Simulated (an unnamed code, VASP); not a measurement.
# Cross-check of Na2MgMnP2O7F3 between VASP and the unnamed code, part 2 of 3

Wanted: the spread between two codes on one cell, functional and k mesh.  The cell is taken from a series of runs on this material, whose earlier steps may have relaxed or scaled it; both programs get it as it stands.

VASP 6.6.1 and the unnamed code.

So far: The structure; the unnamed code: single point, PBEsol.

## (3) VASP: single point, PBEsol

Level of this step: PBEsol, spin-polarised from a ferromagnetic start; plane waves and PAW (Mn_pv, P, Mg, Na_pv, F, O) (VASP).

The same cell, functional, mesh and smearing now go to VASP, with its own data sets and cutoff.

Lines of VASP's logs that name or quote its potential files are left out.

The input, INCAR:

```
SYSTEM = Na2MgMnP2O7F3
PREC = Accurate
ENCUT = 520
EDIFF = 1E-06
NELM = 100
ISMEAR = -1
SIGMA = 0.02
LREAL = .FALSE.
ALGO = Normal
GGA = PS
NBANDS = 77
ISPIN = 2
MAGMOM = 3.13 0 0 0 0 0 0 0.03 0.04 -0.01 -0 0.08 0.01 0.01 0.01 0.01
LASPH = .TRUE.
LMAXMIX = 4
LORBIT = 11
LWAVE = .FALSE.
LCHARG = .FALSE.
KPAR = 4
ISIF = 2
```

The input, POSCAR:

```
Na2MgMnP2O7F3
1.0
    4.8325424116      0.0000000000      0.0000000000
   -1.4540691400      5.4221184018      0.0000000000
   -0.3802246942     -2.3615061507      8.1128866003
Mn P Mg Na F O
1 2 1 2 3 7
Direct
    0.5810640000      0.5055650000      0.1794460000
    0.1963980000      0.7317730000      0.4453020000
    0.9027960000      0.2032830000      0.8750020000
    0.3506820000      0.3520700000      0.6606760000
    0.2560720000      0.8558150000      0.9983890000
    0.8663800000      0.1111380000      0.3178040000
    0.7078370000      0.2535150000      0.7205450000
    0.7765750000      0.7703460000      0.0937810000
    0.3159430000      0.2184320000      0.2139420000
    0.1758930000      0.0103790000      0.5088830000
    0.9201320000      0.9352730000      0.8191960000
    0.8986740000      0.5437240000      0.3663890000
    0.3223080000      0.6324870000      0.5766050000
    0.4040310000      0.7487600000      0.3042410000
    0.7205820000      0.2548380000      0.0162070000
    0.1854980000      0.4127040000      0.8818790000
```

The input, KPOINTS:

```
Automatic mesh
0
Gamma
6 4 4
0 0 0
```

PAW data sets: Mn_pv, P, Mg, Na_pv, F and O (PBE family, release 64).

Launch:

```console
$ mpirun -np 4 vasp_std
```

Numbers of over 12 decimals in the logs are rounded to 6 here.

Output:

```text
[banner, memory and clock lines left out]
running    4 mpi-ranks, on    1 nodes
 distrk:  each k-point on    1 cores,    4 groups
 distr:  one band on    1 cores,    1 groups

 POSCAR found type information on POSCAR MnP MgNaF O
 POSCAR found :  6 types and      16 ions
|                                                                             |
|               ----> ADVICE to this user running VASP <----                  |
|                                                                             |
|     You enforced a specific xc type in the INCAR file but a different       |
|     [... a line on the potential file left out ...]
|     I HOPE YOU KNOW WHAT YOU ARE DOING!                                     |
|                                                                             |

 LDA part: xc-table for (Slater+PW92), standard interpolation
 POSCAR, INCAR and KPOINTS ok, starting setup
 FFT: planning ... GRIDC
 FFT: planning ... GRID_SOFT
 FFT: planning ... GRID
 WAVECAR not read
 entering main loop
       N       E                     dE             d eps       ncg     rms          rms(c)
DAV:   1     0.108720624626E+04    0.10872E+04   -0.50650E+04 16352   0.139E+03
DAV:   2     0.270434120848E+02   -0.10602E+04   -0.97331E+03 16752   0.385E+02
DAV:   3    -0.116177909864E+03   -0.14322E+03   -0.14002E+03 18243   0.157E+02
DAV:   4    -0.121217731529E+03   -0.50398E+01   -0.49862E+01 19580   0.318E+01
DAV:   5    -0.121327006410E+03   -0.10927E+00   -0.10902E+00 18896   0.498E+00    0.382E+01
DAV:   6    -0.106925053582E+03    0.14402E+02   -0.63933E+01 21035   0.476E+01    0.293E+01
DAV:   7    -0.106436273491E+03    0.48878E+00   -0.15937E+01 18264   0.413E+01    0.182E+01
DAV:   8    -0.106020835835E+03    0.41544E+00   -0.13255E+00 19648   0.699E+00    0.711E+00
DAV:   9    -0.105933859862E+03    0.86976E-01   -0.61042E-01 21467   0.715E+00    0.400E+00
DAV:  10    -0.105897784074E+03    0.36076E-01   -0.27262E-01 17959   0.413E+00    0.989E-01
DAV:  11    -0.105900941747E+03   -0.31577E-02   -0.36120E-02 18672   0.106E+00    0.453E-01
DAV:  12    -0.105902659978E+03   -0.17182E-02   -0.60792E-03 19451   0.383E-01    0.311E-01
DAV:  13    -0.105903219118E+03   -0.55914E-03   -0.90445E-04 19576   0.204E-01    0.131E-01
DAV:  14    -0.105903564643E+03   -0.34552E-03   -0.39526E-04 19171   0.123E-01    0.574E-02
DAV:  15    -0.105903615557E+03   -0.50914E-04   -0.88310E-05 20560   0.608E-02    0.210E-02
DAV:  16    -0.105903637277E+03   -0.21720E-04   -0.39030E-05 19179   0.346E-02    0.130E-02
DAV:  17    -0.105903639269E+03   -0.19923E-05   -0.79353E-06 20552   0.153E-02    0.102E-02
DAV:  18    -0.105903640001E+03   -0.73161E-06   -0.14259E-06 12379   0.942E-03
   1 F= -.10590364E+03 E0= -.10590364E+03  d E =-.455322E-11  mag=     4.0001
```

From OUTCAR (step 3):

```text
ion  position               nearest neighbor table
   1  0.581  0.506  0.179-   8 1.88   9 1.88  14 1.91  15 1.98  12 2.08
   2  0.196  0.732  0.445-  13 1.53  12 1.55  10 1.55  14 1.60
   3  0.903  0.203  0.875-  11 1.48  15 1.53  16 1.54   7 1.70   4 2.98
   4  0.351  0.352  0.661-  13 1.92  10 1.96   7 2.03  16 2.05   3 2.98
   5  0.256  0.856  0.998-   9 2.30  16 2.35  11 2.37
   6  0.866  0.111  0.318-   8 2.25  12 2.32
   7  0.708  0.254  0.721-   3 1.70   4 2.03
   8  0.777  0.770  0.094-   1 1.88   6 2.25
   9  0.316  0.218  0.214-   1 1.88   5 2.30
  10  0.176  0.010  0.509-   2 1.55   4 1.96
  11  0.920  0.935  0.819-   3 1.48   5 2.37
  12  0.899  0.544  0.366-   2 1.55   1 2.08   6 2.32
  13  0.322  0.632  0.577-   2 1.53   4 1.92
  14  0.404  0.749  0.304-   2 1.60   1 1.91
  15  0.721  0.255  0.016-   3 1.53   1 1.98
  16  0.185  0.413  0.882-   3 1.54   4 2.05   5 2.35

  LATTYP: Found a triclinic cell.
 ALAT       =    12.6999663729
 B/A-ratio  =     0.4420251946
 C/A-ratio  =     1.2953173472
 COS(alpha) =     0.0001748999
 COS(beta)  =     0.6780533900
 COS(gamma) =     0.7124319604

 Subroutine GETGRP returns: Found  1 space group operations
 (whereof  1 operations were pure point group operations)

The static configuration has the point symmetry C_1 .

 Found     52 irreducible k-points:

   k-points           NKPTS =     52   k-points in BZ     NKDIM =     52   number of bands    NBANDS=     77

   dimension x,y,z NGX =    36 NGY =   42 NGZ =   64
   dimension x,y,z NGXF=    72 NGYF=   84 NGZF=  128

   ENCUT  =  520.0 eV  38.22 Ry    6.18 a.u.   8.99 10.44 15.73*2*pi/ulx,y,z

   NELECT =     102.0000    total number of electrons

 k-points in reciprocal lattice and weights: Automatic mesh
   0.00000000  0.00000000  0.00000000       0.010
   0.16666667  0.00000000  0.00000000       0.021
   0.33333333  0.00000000  0.00000000       0.021
   0.50000000  0.00000000  0.00000000       0.010
   0.00000000  0.25000000 -0.00000000       0.021
   0.16666667  0.25000000  0.00000000       0.021
   0.33333333  0.25000000  0.00000000       0.021
   0.50000000  0.25000000 -0.00000000       0.021
  -0.33333333  0.25000000 -0.00000000       0.021
[...]
0.33333333  0.50000000  0.50000000       0.021
   0.50000000  0.50000000  0.50000000       0.010

 average (electrostatic) potential at core
       1 -73.4564       2 -87.8690       3 -88.6411       4 -38.6397       5 -46.0279
       6 -45.9448       7 -79.5854       8 -77.3455       9 -77.3622      10 -72.8377
      11 -72.6620      12 -72.8095      13 -72.6859      14 -73.3710      15 -73.8668
      16 -73.6397

 E-fermi :   1.8315

 spin component 1
 k-point     1 :       0.0000    0.0000    0.0000
  band No.  band energies     occupation
    ...
     49       0.0877      1.00000
     50       0.1603      1.00000
     51       0.2323      1.00000
     52       0.4347      1.00000
     53       1.2575      1.00000
     54       2.5100      0.00000
     55       4.8284      0.00000
     56       7.4345      0.00000
     57       7.9034      0.00000
     58       8.4555      0.00000
    ...

 k-point     2 :       0.1667    0.0000    0.0000
  band No.  band energies     occupation
    ...
     49       0.0303      1.00000
     50       0.1320      1.00000
     51       0.2455      1.00000
     52       0.5354      1.00000
     53       1.2702      1.00000
     54       2.5298      0.00000
     55       5.1665      0.00000
     56       7.5255      0.00000
     57       7.9576      0.00000
     58       8.5175      0.00000
    ...

 k-point     3 :       0.3333    0.0000    0.0000
  band No.  band energies     occupation
    ...
     49      -0.0308      1.00000
     50       0.0843      1.00000
     51       0.2333      1.00000
     52       0.6826      1.00000
     53       1.3140      1.00000
     54       2.5690      0.00000
     55       6.0132      0.00000
     56       7.6285      0.00000
     57       8.1563      0.00000
     58       8.5102      0.00000
    ...

 k-point     4 :       0.5000    0.0000    0.0000
  band No.  band energies     occupation
    ...
     49      -0.0644      1.00000
     50       0.0698      1.00000
     51       0.2224      1.00000
     52       0.7447      1.00000
     53       1.3427      1.00000
     54       2.5883      0.00000
     55       6.9470      0.00000
     56       7.1382      0.00000
     57       8.2070      0.00000
     58       8.4412      0.00000
    ...

 k-point     5 :       0.0000    0.2500   -0.0000
  band No.  band energies     occupation
    ...
     49       0.0020      1.00000
     50       0.1247      1.00000
     51       0.2911      1.00000
     52       0.4329      1.00000
     53       1.2459      1.00000
     54       2.5316      0.00000
     55       5.3997      0.00000
     56       7.5129      0.00000
     57       7.9503      0.00000
     58       8.2956      0.00000
    ...

 k-point     6 :       0.1667    0.2500    0.0000
  band No.  band energies     occupation
    ...
     49       0.0191      1.00000
     50       0.1438      1.00000
     51       0.2523      1.00000
     52       0.5598      1.00000
     53       1.2602      1.00000
     54       2.5446      0.00000
     55       5.8610      0.00000
     56       7.6094      0.00000
     57       8.0852      0.00000
     58       8.1782      0.00000
    ...

  Total       -4.2656568     -5.5051417     -4.0926189      0.1087269     -0.0297812      0.7447979
  in kB      -32.1496622    -41.4914876    -30.8455000      0.8194595     -0.2244569      5.6134381
  external PRESSURE =     -34.8288832 kB  Pullay stress =       0.0000000 kB

  energy-cutoff  :      520.00
  volume of cell :      212.58
      direct lattice vectors                 reciprocal lattice vectors
     4.832542412  0.000000000  0.000000000     0.206930414  0.055493279  0.025851190
    -1.454069140  5.422118402  0.000000000     0.000000000  0.184429761  0.053683977
    -0.380224694 -2.361506151  8.112886600     0.000000000  0.000000000  0.123260690

 POSITION                                       TOTAL-FORCE (eV/Angst)
 -----------------------------------------------------------------------------------
      2.00466      2.31747      1.45583        -0.059989      0.134301      0.072436
     -0.28426      2.91618      3.61268         0.069661      0.077914      0.023650
      3.73452     -0.96410      7.09879         0.006847      0.150986     -0.068587
      0.93155      0.34877      5.35999        -0.014328     -0.029015      0.031181
     -0.38655      2.28263      8.09982        -0.052971     -0.020494      0.025316
      3.90438     -0.14789      2.57831        -0.002173     -0.012306     -0.012310
      2.77805     -0.32698      5.84570         0.028317     -0.075519      0.137907
      2.59704      3.95544      0.76083        -0.142301     -0.556659      0.290236
      1.12785      0.67914      1.73569         0.274670      0.545039     -0.066930
      0.64143     -1.14545      4.12851         0.077415     -0.045978     -0.001889
      2.77515      3.13662      6.64604        -0.046691      0.056083      0.036719
      3.41296      2.08291      2.97247        -0.152949      0.048383     -0.207912
      0.41865      2.06776      4.67793        -0.061946     -0.019608     -0.113074
      0.74807      3.34140      2.46827         0.395361     -0.398433     -0.289059
      3.10553      1.34349      0.13149        -0.232734      0.227485      0.278327
     -0.03899      0.15517      7.15458        -0.086188     -0.082180     -0.136011
 -----------------------------------------------------------------------------------
    total drift:                               -0.000797     -0.001167     -0.000529

  FREE ENERGIE OF THE ION-ELECTRON SYSTEM (eV)
  ---------------------------------------------------
  free  energy   TOTEN  =      -105.9036400007 eV

  energy  without entropy=     -105.9036400007  energy(sigma->0) =     -105.90364000

 total charge
# of ion       s       p       d       tot
------------------------------------------
    1        0.277   6.311   4.846  11.433
    2        0.905   1.486   0.000   2.390
    3        0.921   1.491   0.000   2.412
    4        0.131   0.149   0.065   0.345
    5        0.036   5.980   0.000   6.016
    6        0.041   5.985   0.000   6.027
    7        1.738   4.391   0.000   6.130
    8        1.736   4.337   0.000   6.073
    9        1.735   4.338   0.000   6.073
   10        1.551   3.599   0.000   5.150
   11        1.580   3.534   0.000   5.114
   12        1.557   3.569   0.000   5.126
   13        1.553   3.601   0.000   5.155
   14        1.558   3.538   0.000   5.096
   15        1.557   3.582   0.000   5.139
   16        1.561   3.572   0.000   5.133
--------------------------------------------------
tot         18.437  59.465   4.910  82.812

 magnetization (x)
# of ion       s       p       d       tot
------------------------------------------
    1        0.027   0.031   3.558   3.616
    2        0.003   0.007   0.000   0.010
    3        0.001   0.003   0.000   0.004
    4        0.000   0.000   0.000   0.000
    5        0.000   0.000   0.000   0.000
    6        0.000   0.000   0.000   0.001
    7        0.000   0.002   0.000   0.002
    8        0.001   0.030   0.000   0.030
    9        0.001   0.033   0.000   0.033
   10       -0.000  -0.009   0.000  -0.009
   11       -0.000  -0.006   0.000  -0.006
   12        0.009   0.075   0.000   0.084
   13        0.001   0.012   0.000   0.012
   14        0.001   0.009   0.000   0.010
   15       -0.000   0.006   0.000   0.006
   16        0.002   0.009   0.000   0.010
--------------------------------------------------
tot          0.046   0.201   3.558   3.804

[... 6 further parts left out ...]
```

The cell holds one magnetic atom, so no antiferromagnetic order fits into it.

## (4) Comparison

Known differences besides the PAW data sets themselves: VASP starts from the moments at which the unnamed code ended; the data sets hold 116 valence electrons in the unnamed code (default PAW (the set named soft_2) files) and 102 in VASP; the cutoff is 420 eV in the unnamed code and 520 eV in VASP; the unnamed code makes its cores anew for this functional, VASP keeps those of its PBE data sets; site moments are counted in spheres of each program's own size. Total energies have different zeros and are not compared.

The two programs side by side:

```tsv
quantity	unnamed code	VASP	difference
pressure (GPa)	-3.46	-3.48	+0.02
gap on the k mesh (eV)	1.113	1.064	+0.048
total moment (μB)	4.00	4.00	0.00
moment on Mn1 (μB)	3.13	3.62	-0.48
moment on O12 (μB)	0.08	0.08	-0.01
```

Forces on 10 of the 16 atoms, picked by the larger force of the two programs (eV/Å; atoms numbered as in POSCAR):

```tsv
atom	unnamed code x, y, z	VASP x, y, z
Mn1	-0.080, 0.157, 0.069	-0.060, 0.134, 0.072
P3	0.002, 0.169, -0.128	0.007, 0.151, -0.069
F7	0.091, -0.108, 0.177	0.028, -0.076, 0.138
F8	-0.178, -0.641, 0.339	-0.142, -0.557, 0.290
F9	0.327, 0.626, -0.086	0.275, 0.545, -0.067
O12	-0.148, 0.045, -0.202	-0.153, 0.048, -0.208
O13	-0.076, 0.013, -0.124	-0.062, -0.020, -0.113
O14	0.412, -0.418, -0.303	0.395, -0.398, -0.289
O15	-0.238, 0.220, 0.294	-0.233, 0.227, 0.278
O16	-0.119, -0.108, -0.114	-0.086, -0.082, -0.136
```

The forces differ by 30 meV/Å r.m.s., which is 16.3 % of the r.m.s. force of 0.18 eV/Å (both taken over all components).

## (5) the unnamed code: single point, PBE, DFT+U

A single point gives forces, pressure and levels at one fixed geometry, so differences don't come from the geometry; what else differs is listed under the comparison.

The cell is taken from a series of runs on this material, whose earlier steps may have relaxed or scaled it; both programs get it as it stands.

The input, input.yaml:

```yaml
crystal:
  lattice:
    - [4.8325424116, 0.0, 0.0]
    - [-1.45406914, 5.4221184018, 0.0]
    - [-0.3802246942, -2.3615061507, 8.1128866003]
  atoms:
    - { symbol: Mn, position: [0.581064, 0.505565, 0.179446], spin: 4.0 }
    - { symbol: P, position: [0.196398, 0.731773, 0.445302] }
    - { symbol: P, position: [0.902796, 0.203283, 0.875002] }
    - { symbol: Mg, position: [0.350682, 0.35207, 0.660676] }
    - { symbol: Na, position: [0.256072, 0.855815, 0.998389] }
    - { symbol: Na, position: [0.86638, 0.111138, 0.317804] }
    - { symbol: F, position: [0.707837, 0.253515, 0.720545] }
    - { symbol: F, position: [0.776575, 0.770346, 0.093781] }
    - { symbol: F, position: [0.315943, 0.218432, 0.213942] }
    - { symbol: O, position: [0.175893, 0.010379, 0.508883] }
    - { symbol: O, position: [0.920132, 0.935273, 0.819196] }
    - { symbol: O, position: [0.898674, 0.543724, 0.366389] }
    - { symbol: O, position: [0.322308, 0.632487, 0.576605] }
    - { symbol: O, position: [0.404031, 0.74876, 0.304241] }
    - { symbol: O, position: [0.720582, 0.254838, 0.016207] }
    - { symbol: O, position: [0.185498, 0.412704, 0.881879] }
magnetization:
  spin_polarized: true
kpoints:
  mp_grid: { grid: [6, 4, 4] }
  band_path:
    path:
      - [[0.0, 0.0, 0.0], [-0.5, 0.0, 0.0]]
      - [[0.0, 0.0, -0.5], [0.0, 0.0, 0.0], [0.0, -0.5, 0.0]]
      - [[0.5, -0.5, 0.5], [0.0, 0.0, 0.0], [0.0, -0.5, 0.5]]
      - [[0.5, -0.5, 0.0], [0.0, 0.0, 0.0], [-0.5, 0.0, 0.5]]
    npoints: 8
scf:
  occupations: { method: fermi_dirac, width: 0.02 }
  n_extra_bands: 36
hamiltonian:
  xc: pbe
  pseudopotentials: { kind: paw }
  hubbard: [{ species: Mn, l: d, u_eff: 3.9 }]
output:
  forces: true
  stress: true
  dos:
    projected: true
    de: 0.05
    e_range: [-30, 12]
    nscf_kmesh: { grid: [8, 8, 6] }
  fatbands: true
```

Launch:

```console
$ dft run input.yaml --threads 4 --pin off --max-ram 8192MiB --backend cpu --events-out ev --progress --plain --runs-dir out
```

Output:

```text
Mn: projections on atomic orbitals take those of the free atom [Ne] 3s2 3p6 3d5 4s2, of charge +0.00 (hamiltonian.pseudopotentials.projection_atoms); the dataset's partial waves leave at most 9.0e-7 of an orbital's norm unspanned inside its sphere
[...]
k-point 1 ↑: bands = [... 54 lower, 2.1293, 2.2035, 2.6411, 2.8386, 2.9291, 3.2557, 5.0540, 7.8803, ... 32 higher]
  k-point 2 ↑: bands = [... 54 lower, 2.0618, 2.2096, 2.6073, 2.8073, 2.9356, 3.2616, 5.0559, 8.3008, ... 32 higher]
  k-point 51 ↓: bands = [... 54 lower, 2.8345, 2.9564, 7.2711, 7.3939, 7.5214, 7.6320, 7.8155, 10.0817, ... 32 higher]
Occupation matrices written to <dir>
[key lines of the parts left out:]
SCF converged after 17 iterations
Magnetization: 4.0000 μB (60.0000 up, 56.0000 down)
Free energy (F): -16714.303212 eV
Fermi energy:    4.224417 eV
P = ⅓ Tr σ = 0.0740 GPa (0.740 kbar)
```

It took 14 min on 4 threads of Arm Neoverse N1, shared host; peak memory 4.6 GiB.

[end of part 2 of 3]

[Lines on the potential files, build, host, timing and source positions are cut from VASP's logs without a mark.]

[Logs are printed without paths, hosts, clocks, repeated set-up lines and the standing remarks that a program may print on its own settings, such as how far it seeks lower states.]

[Hosts, paths, dates, database ids (printed as entryN), source tags and the programs' standing remarks are cut or masked in the printed files.]
